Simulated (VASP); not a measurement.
# Ca3P2 (Pm-3m) in VASP: notebook

Runs on Ca3P2. Level: PBEsol. Tasks: single point.

All numbers are computed with VASP 6.6.1; they aren't measurements. Logs are shortened: lines on timing, memory, paths and dates and some standing lists are left out, and cuts for length are marked.

## Step 1: The cell of the first run

It takes space group Pm-3m (No. 221, cubic). The conventional cell has a = 5.242 Å, b = 5.242 Å, c = 5.242 Å, α = 90.00°, β = 90.00°, γ = 90.00°. Within 3.5 Å of Ca (site symmetry 4/mmm) lie 2 P at 2.62 Å. Within 4.9 Å of P (site symmetry m-3m) lie 12 Ca at 3.71 Å and 8 P at 4.54 Å. Within 3.5 Å of P (site symmetry m-3m) lie 6 Ca at 2.62 Å.

## Step 2: Single point, PBEsol

Contents of INCAR:

```
SYSTEM = Ca3P2
  PREC = Accurate
  ENCUT = 500
  EDIFF = 1E-6
  ISMEAR = 0
  SIGMA = 0.01
  LREAL = .FALSE.
  LASPH = .TRUE.
  NELM = 120
  ALGO = Normal
  ISIF = 2
  LWAVE = .FALSE.
  LCHARG = .FALSE.
  GGA = PS
  NBANDS = 28
  GGA_COMPAT = .FALSE.
```

Contents of KPOINTS:

```
Automatic mesh
0
G
  4 4 4
  0 0 0
```

Contents of POSCAR:

```
Ca3P2
1.0
    5.2419622036      0.0000000000      0.0000000000
    0.0000000000      5.2419622036      0.0000000000
    0.0000000000      0.0000000000      5.2419622036
Ca P
3 2
Direct
    0.0000000000      0.5000000000      0.5000000000
    0.5000000000      0.0000000000      0.5000000000
    0.5000000000      0.5000000000      0.0000000000
    0.0000000000      0.0000000000      0.0000000000
    0.5000000000      0.5000000000      0.5000000000
```

Potentials or basis: VASP PAW PBE potentials, release 64 (Ca_sv, P).

Launch:

```bash
cat potpaw_PBE.64/Ca_sv/POTCAR potpaw_PBE.64/P/POTCAR > POTCAR
mpirun -np 1 vasp_std > vasp.out
```

OUTCAR:

```text
SYSTEM = Ca3P2
   PREC = Accurate
   ENCUT = 500
   EDIFF = 1E-6
   ISMEAR = 0
   LREAL = .FALSE.
   LASPH = .TRUE.
   NELM = 120
   ISIF = 2
   GGA = PS

 ion  position               nearest neighbor table
   1  0.000  0.500  0.500-   5 2.62   5 2.62
   2  0.500  0.000  0.500-   5 2.62   5 2.62
   3  0.500  0.500  0.000-   5 2.62   5 2.62
   4  0.000  0.000  0.000-
   5  0.500  0.500  0.500-   1 2.62   2 2.62   3 2.62   3 2.62   2 2.62   1 2.62

  LATTYP: Found a simple cubic cell.
 ALAT       =     5.2419622036

  Lattice vectors:

 A1 = (   5.2419622036,   0.0000000000,   0.0000000000)
 A2 = (   0.0000000000,   5.2419622036,   0.0000000000)
 A3 = (   0.0000000000,   0.0000000000,   5.2419622036)

Analysis of symmetry for initial positions (statically):
=====================================================================
 Subroutine PRICEL returns:
 Original cell was already a primitive cell.

 Routine SETGRP: Setting up the symmetry group for a
 simple cubic supercell.

 Subroutine GETGRP returns: Found 48 space group operations
 (whereof 48 operations were pure point group operations)
 out of a pool of 48 trial point group operations.

The static configuration has the point symmetry O_h .

Analysis of symmetry for dynamics (positions and initial velocities):
=====================================================================
 Subroutine PRICEL returns:
 Original cell was already a primitive cell.

 Routine SETGRP: Setting up the symmetry group for a
 simple cubic supercell.

 Subroutine GETGRP returns: Found 48 space group operations
 (whereof 48 operations were pure point group operations)
 out of a pool of 48 trial point group operations.

The dynamic configuration has the point symmetry O_h .

 Subroutine INISYM returns: Found 48 space group operations
 (whereof 48 operations are pure point group operations),
 and found     1 'primitive' translations

----------------------------------------------------------------------------------------

                                     Primitive cell

  volume of cell :     144.0395

  direct lattice vectors                    reciprocal lattice vectors
     5.241962204  0.000000000  0.000000000     0.190768258  0.000000000  0.000000000
     0.000000000  5.241962204  0.000000000     0.000000000  0.190768258  0.000000000
     0.000000000  0.000000000  5.241962204     0.000000000  0.000000000  0.190768258

  length of vectors
     5.241962204  5.241962204  5.241962204     0.190768258  0.190768258  0.190768258

  position of ions in fractional coordinates (direct lattice)
     0.000000000  0.500000000  0.500000000
     0.500000000  0.000000000  0.500000000
     0.500000000  0.500000000  0.000000000
     0.000000000  0.000000000  0.000000000
     0.500000000  0.500000000  0.500000000

  ion indices of the primitive-cell ions
   primitive index   ion index
                 1           1
                 2           2
                 3           3
                 4           4
                 5           5

----------------------------------------------------------------------------------------

 KPOINTS: Automatic mesh

Automatic generation of k-mesh.
 Grid dimensions read from file:
 generate k-points for:    4    4    4

 Generating k-lattice:

  Cartesian coordinates                     Fractional coordinates (reciprocal lattice)
     0.047692065  0.000000000  0.000000000     0.250000000  0.000000000  0.000000000
     0.000000000  0.047692065  0.000000000     0.000000000  0.250000000  0.000000000
     0.000000000  0.000000000  0.047692065     0.000000000  0.000000000  0.250000000

  Length of vectors
     0.047692065  0.047692065  0.047692065

  Shift w.r.t. Gamma in fractional coordinates (k-lattice)
     0.000000000  0.000000000  0.000000000

 Subroutine IBZKPT returns following result:
 ===========================================

 Found     10 irreducible k-points:

 Following reciprocal coordinates:
            Coordinates               Weight
  0.000000  0.000000  0.000000      1.000000
  0.250000  0.000000  0.000000      6.000000
  0.500000  0.000000  0.000000      3.000000
  0.250000  0.250000  0.000000     12.000000
  0.500000  0.250000  0.000000     12.000000
  0.500000  0.500000  0.000000      3.000000
  0.250000  0.250000  0.250000      8.000000
  0.500000  0.250000  0.250000     12.000000
  0.500000  0.500000  0.250000      6.000000
  0.500000  0.500000  0.500000      1.000000
   k-points           NKPTS =     10   k-points in BZ     NKDIM =     10   number of bands    NBANDS=     28
   number of dos      NEDOS =    301   number of ions     NIONS =      5
   total plane-waves  NPLWV =  64000
   dimension x,y,z NGX =    40 NGY =   40 NGZ =   40
   dimension x,y,z NGXF=    80 NGYF=   80 NGZF=   80
   ions per type =               3   2
   NGX,Y,Z   is equivalent  to a cutoff of  12.69, 12.69, 12.69 a.u.
   NGXF,Y,Z  is equivalent  to a cutoff of  25.37, 25.37, 25.37 a.u.
 SYSTEM =  Ca3P2
   PREC   = accura    normal or accurate (medium, high low for compatibility)
   ISTART =      0    job   : 0-new  1-cont  2-samecut
   ICHARG =      2    charge: 1-file 2-atom 10-const
   ISPIN  =      1    spin polarized calculation?
   LNONCOLLINEAR =      F non collinear calculations
   LSORBIT =      F    spin-orbit coupling
   LASPH  =      T    aspherical Exc in radial PAW
   ENCUT  =  500.0 eV  36.75 Ry    6.06 a.u.   9.56  9.56  9.56*2*pi/ulx,y,z
   NELM   =    120;   NELMIN=  2; NELMDL= -5     # of ELM steps
   EDIFF  = 0.1E-05   stopping-criterion for ELM
   LREAL  =      F    real-space projection
   EDIFFG = 0.1E-04   stopping-criterion for IOM
   NSW    =      0    number of steps for IOM
   IBRION =     -1    ionic relax: 0-MD 1-quasi-New 2-CG
   NFREE  =      0    steps in history (QN), initial steepest desc. (CG)
   ISIF   =      2    stress and relaxation
   ISYM   =      2    0-nonsym 1-usesym 2-fastsym
   POTIM  = 0.5000    time-step for ionic-motion
   TEBEG  =    0.0;   TEEND  =   0.0 temperature during run
   PSTRESS=    0.0 pullay stress
   NELECT =      40.0000    total number of electrons
   NUPDOWN=      -1.0000    fix difference up-down
   EMIN   =  10.00;   EMAX   =-10.00  energy-range for DOS
   EFERMI =   0.00;   METHOD = LEGACY
   ISMEAR =     0;   SIGMA  =   0.01  broadening in eV -4-tet -1-fermi 0-gaus
   EFERMI_NEDOS =   21; number of points for ismear=-14 and -15
   IALGO  =     38    algorithm
   IMIX   =      4    mixing-type and parameters
     AMIX     =   0.40;   BMIX     =  1.00
     AMIX_MAG =   1.60;   BMIX_MAG =  1.00
  volume/ion in A,a.u.               =      28.81       194.41
  Fermi-wavevector in a.u.,A,eV,Ry     =   1.068073  2.018365 15.521254  1.140780
  Thomas-Fermi vector in A             =   2.203710
   LORBIT       =      0    0 simple, 1 ext, 2 COOP (PROOUT), +10 PAW based schemes
   GGA     = PS    functional components
   LHFCALC =     F    Hartree Fock is set to
   AEXX    =    0.0000 exact exchange contribution
   IVDW    =     0    specifies the selected vdW correction
   LEPSILON=     F    determine dielectric tensor
   LRPA    =     F    only Hartree local field effects (RPA)
 non-spin polarized calculation
 Gauss-broadening in eV      SIGMA  =   0.01
  energy-cutoff  :      500.00
  volume of cell :      144.04
 maximum number of plane-waves:      3743
 NGX is ok and might be reduce to    40
   NGX = 19   NGY = 19   NGZ = 19

 number of electron      40.0000005 magnetization

 Free energy of the ion-electron system (eV)
  ---------------------------------------------------
  ext. energy  EPLUGINS =         0.00000000
  ---------------------------------------------------
  free energy    TOTEN  =       -21.57133186 eV

  energy without entropy =      -21.57133186  energy(sigma->0) =      -21.57133186

 E-fermi :   2.9444     XC(G=0):  -8.6715

 val. band max:        2.7977838104   @ k =   0.0000   0.0000   0.0000
 cond. band min:       3.1697146243   @ k =   0.0000   0.0000   0.0000
 fundamental gap:      0.3719308139
 Fermi energy:         2.9444196300

 k-point     1 :       0.0000    0.0000    0.0000
  band No.  band energies     occupation
      1     -37.9971      2.00000
      2     -37.9642      2.00000
      3     -37.9642      2.00000
      4     -19.2103      2.00000
      5     -19.2103      2.00000
      6     -19.2103      2.00000
[... 20 lines left out ...]
     27       6.4505      0.00000
     28       6.4506      0.00000

 k-point     2 :       0.2500    0.0000    0.0000
  band No.  band energies     occupation
      1     -37.9929      2.00000
      2     -37.9683      2.00000
      3     -37.9642      2.00000
      4     -19.1948      2.00000
      5     -19.1948      2.00000
      6     -19.1882      2.00000
[... 20 lines left out ...]
     27       6.3417      0.00000
     28       6.4713      0.00000

 k-point     3 :       0.5000    0.0000    0.0000
  band No.  band energies     occupation
      1     -37.9861      2.00000
      2     -37.9749      2.00000
      3     -37.9641      2.00000
      4     -19.1739      2.00000
      5     -19.1739      2.00000
      6     -19.1351      2.00000
[... 20 lines left out ...]
     27       6.0372      0.00000
     28       6.4159      0.00000

 k-point     4 :       0.2500    0.2500    0.0000
  band No.  band energies     occupation
      1     -37.9891      2.00000
      2     -37.9695      2.00000
      3     -37.9665      2.00000
      4     -19.2146      2.00000
      5     -19.1784      2.00000
      6     -19.1508      2.00000
[... 144 lines left out ...]
     27       6.1395      0.00000
     28       6.4097      0.00000

 k-point     9 :       0.5000    0.5000    0.2500
  band No.  band energies     occupation
      1     -37.9750      2.00000
      2     -37.9748      2.00000
      3     -37.9748      2.00000
      4     -19.3054      2.00000
      5     -19.1909      2.00000
      6     -19.1690      2.00000
[... 20 lines left out ...]
     27       6.0939      0.00000
     28       6.7702      0.00000

 k-point    10 :       0.5000    0.5000    0.5000
  band No.  band energies     occupation
      1     -37.9748      2.00000
      2     -37.9748      2.00000
      3     -37.9748      2.00000
      4     -19.3518      2.00000
      5     -19.1906      2.00000
      6     -19.1906      2.00000
[... 20 lines left out ...]
     27       5.8644      0.00000
     28       7.0968      0.00000

------------------------ aborting loop because EDIFF is reached ----------------------------------------

  FORCE on cell =-STRESS in cart. coord.  units (eV):
  Direction    XX          YY          ZZ          XY          YZ          ZX
  --------------------------------------------------------------------------------------
  -------------------------------------------------------------------------------------
  Total        0.1172478      0.1172478      0.1172478     -0.0000000      0.0000000      0.0000000
  in kB        1.3041679      1.3041679      1.3041679     -0.0000000      0.0000000      0.0000000
  external PRESSURE =       1.3041679 kB  Pullay stress =       0.0000000 kB

 VOLUME and BASIS-vectors are now :
 -----------------------------------------------------------------------------
  energy-cutoff  :      500.00
  volume of cell :      144.04
      direct lattice vectors                 reciprocal lattice vectors
     5.241962204  0.000000000  0.000000000     0.190768258  0.000000000  0.000000000
     0.000000000  5.241962204  0.000000000     0.000000000  0.190768258  0.000000000
     0.000000000  0.000000000  5.241962204     0.000000000  0.000000000  0.190768258

 POSITION                                       TOTAL-FORCE (eV/Angst)
 -----------------------------------------------------------------------------------
      0.00000      2.62098      2.62098         0.000000      0.000000      0.000000
      2.62098      0.00000      2.62098         0.000000      0.000000      0.000000
      2.62098      2.62098      0.00000         0.000000      0.000000      0.000000
      0.00000      0.00000      0.00000         0.000000      0.000000      0.000000
      2.62098      2.62098      2.62098         0.000000      0.000000      0.000000
 -----------------------------------------------------------------------------------
    total drift:                               -0.000000     -0.000000     -0.000000

  FREE ENERGIE OF THE ION-ELECTRON SYSTEM (eV)
  ---------------------------------------------------
  free  energy   TOTEN  =       -21.5713318584 eV

  energy  without entropy=      -21.5713318584  energy(sigma->0) =      -21.57133186
```

It took 65 s on 1 thread of Intel Xeon 8481C, shared host; peak memory 0.25 GiB.

What came out:

```yaml
Free_energy: -21.5713 eV
Pressure: 0.1 GPa
Band_gap_on_the_k_mesh: 0.37 eV
```

Caveat: semilocal functionals underestimate gaps, and a narrow one can read as zero; the PAW data sets were made with another functional, which shifts forces and pressure a little.

## Step 3: Single point, PBEsol

This run uses another cell than the first one, of 19.94 Å³/atom.

Contents of INCAR:

```
  PREC = Accurate
  ENCUT = 500
  EDIFF = 1E-6
  ISMEAR = 0
  SIGMA = 0.01
  LREAL = F
  LASPH = T
  NELM = 120
  ALGO = Normal
  ISIF = 2
  LWAVE = F
  LCHARG = T
  GGA = PS
  LELF = T
  LVHAR = T
  NBANDS = 28
  GGA_COMPAT = F
```

Contents of KPOINTS:

```
Automatic mesh
0
Gamma
  4 4 4
```

Changes to POSCAR since step 2:

```diff
@@ -2,5 +2,5 @@
 1.0
-    5.2419622036      0.0000000000      0.0000000000
-    0.0000000000      5.2419622036      0.0000000000
-    0.0000000000      0.0000000000      5.2419622036
+    4.6368117931      0.0000000000      0.0000000000
+    0.0000000000      4.6368117931      0.0000000000
+    0.0000000000      0.0000000000      4.6368117931
 Ca P
```

Potentials or basis: VASP PAW PBE potentials, release 64 (Ca_sv, P).

Launch:

```bash
cat potpaw_PBE.64/Ca_sv/POTCAR potpaw_PBE.64/P/POTCAR > POTCAR
mpirun -np 1 vasp_std > vasp.out
```

OUTCAR:

```text
PREC = Accurate
   ENCUT = 500
   EDIFF = 1E-6
   ISMEAR = 0
   LREAL = F
   LASPH = T
   NELM = 120
   ISIF = 2
   GGA = PS

 ion  position               nearest neighbor table
   1  0.000  0.500  0.500-   5 2.32   5 2.32
   2  0.500  0.000  0.500-   5 2.32   5 2.32
   3  0.500  0.500  0.000-   5 2.32   5 2.32
   4  0.000  0.000  0.000-
   5  0.500  0.500  0.500-   1 2.32   2 2.32   3 2.32   3 2.32   2 2.32   1 2.32

  LATTYP: Found a simple cubic cell.
 ALAT       =     4.6368117931

  Lattice vectors:

 A1 = (   4.6368117931,   0.0000000000,   0.0000000000)
 A2 = (   0.0000000000,   4.6368117931,   0.0000000000)
 A3 = (   0.0000000000,   0.0000000000,   4.6368117931)

Analysis of symmetry for initial positions (statically):
=====================================================================
 Subroutine PRICEL returns:
 Original cell was already a primitive cell.

 Routine SETGRP: Setting up the symmetry group for a
 simple cubic supercell.

 Subroutine GETGRP returns: Found 48 space group operations
 (whereof 48 operations were pure point group operations)
 out of a pool of 48 trial point group operations.

The static configuration has the point symmetry O_h .

Analysis of symmetry for dynamics (positions and initial velocities):
=====================================================================
 Subroutine PRICEL returns:
 Original cell was already a primitive cell.

 Routine SETGRP: Setting up the symmetry group for a
 simple cubic supercell.

 Subroutine GETGRP returns: Found 48 space group operations
 (whereof 48 operations were pure point group operations)
 out of a pool of 48 trial point group operations.

The dynamic configuration has the point symmetry O_h .

 Subroutine INISYM returns: Found 48 space group operations
[... 105 lines left out ...]
   IALGO  =     38    algorithm
   IMIX   =      4    mixing-type and parameters
     AMIX     =   0.40;   BMIX     =  1.00
     AMIX_MAG =   1.60;   BMIX_MAG =  1.00
  volume/ion in A,a.u.               =      19.94       134.55
  Fermi-wavevector in a.u.,A,eV,Ry     =   1.207467  2.281782 19.836983  1.457977
  Thomas-Fermi vector in A             =   2.343104
   LORBIT       =      0    0 simple, 1 ext, 2 COOP (PROOUT), +10 PAW based schemes
   GGA     = PS    functional components
   LHFCALC =     F    Hartree Fock is set to
   AEXX    =    0.0000 exact exchange contribution
   IVDW    =     0    specifies the selected vdW correction
   LEPSILON=     F    determine dielectric tensor
   LRPA    =     F    only Hartree local field effects (RPA)
 non-spin polarized calculation
 Gauss-broadening in eV      SIGMA  =   0.01
  energy-cutoff  :      500.00
  volume of cell :       99.69
 maximum number of plane-waves:      2560
 NGX is ok and might be reduce to    36
   NGX = 17   NGY = 17   NGZ = 17

 number of electron      40.0000014 magnetization

 Free energy of the ion-electron system (eV)
  ---------------------------------------------------
  ext. energy  EPLUGINS =         0.00000000
  ---------------------------------------------------
  free energy    TOTEN  =       -18.30342401 eV

  energy without entropy =      -18.30342401  energy(sigma->0) =      -18.30342401

 E-fermi :   5.6136     XC(G=0): -10.1571

 val. band max:        5.5702569306   @ k =   0.0000   0.0000   0.0000
 cond. band min:       5.6672206660   @ k =   0.0000   0.0000   0.0000
 fundamental gap:      0.0969637354
 Fermi energy:         5.6135603227

 k-point     1 :       0.0000    0.0000    0.0000
  band No.  band energies     occupation
      1     -34.5945      2.00000
      2     -34.4265      2.00000
      3     -34.4265      2.00000
      4     -16.2651      2.00000
      5     -16.2651      2.00000
      6     -16.2651      2.00000
[... 299 lines left out ...]
     27       8.7294      0.00000
     28      10.4881      0.00000

------------------------ aborting loop because EDIFF is reached ----------------------------------------

  FORCE on cell =-STRESS in cart. coord.  units (eV):
  Direction    XX          YY          ZZ          XY          YZ          ZX
  --------------------------------------------------------------------------------------
  -------------------------------------------------------------------------------------
  Total       18.8924348     18.8924348     18.8924348     -0.0000000      0.0000000     -0.0000000
  in kB      303.6268055    303.6268055    303.6268055     -0.0000000      0.0000000     -0.0000000
  external PRESSURE =     303.6268055 kB  Pullay stress =       0.0000000 kB

 VOLUME and BASIS-vectors are now :
 -----------------------------------------------------------------------------
  energy-cutoff  :      500.00
  volume of cell :       99.69
      direct lattice vectors                 reciprocal lattice vectors
     4.636811793  0.000000000  0.000000000     0.215665428  0.000000000  0.000000000
     0.000000000  4.636811793  0.000000000     0.000000000  0.215665428  0.000000000
     0.000000000  0.000000000  4.636811793     0.000000000  0.000000000  0.215665428

 POSITION                                       TOTAL-FORCE (eV/Angst)
 -----------------------------------------------------------------------------------
      0.00000      2.31841      2.31841         0.000000      0.000000      0.000000
      2.31841      0.00000      2.31841         0.000000      0.000000      0.000000
      2.31841      2.31841      0.00000         0.000000      0.000000      0.000000
      0.00000      0.00000      0.00000         0.000000      0.000000      0.000000
      2.31841      2.31841      2.31841         0.000000      0.000000      0.000000
 -----------------------------------------------------------------------------------
    total drift:                                0.000000      0.000000      0.000000

  FREE ENERGIE OF THE ION-ELECTRON SYSTEM (eV)
  ---------------------------------------------------
  free  energy   TOTEN  =       -18.3034240080 eV

  energy  without entropy=      -18.3034240080  energy(sigma->0) =      -18.30342401
```

Run time: 30 s. Hardware: 1 thread of Intel Xeon (Emerald Rapids), shared host; peak memory 0.2 GiB.

What came out:

- Free energy: -18.3034 eV
- Pressure: 30.4 GPa
- Band gap on the k mesh: 0.10 eV

Caveat: the cell stands under pressure; semilocal functionals underestimate gaps, and a narrow one can read as zero; the PAW data sets were made with another functional, which shifts forces and pressure a little. A k mesh can miss the band edges.
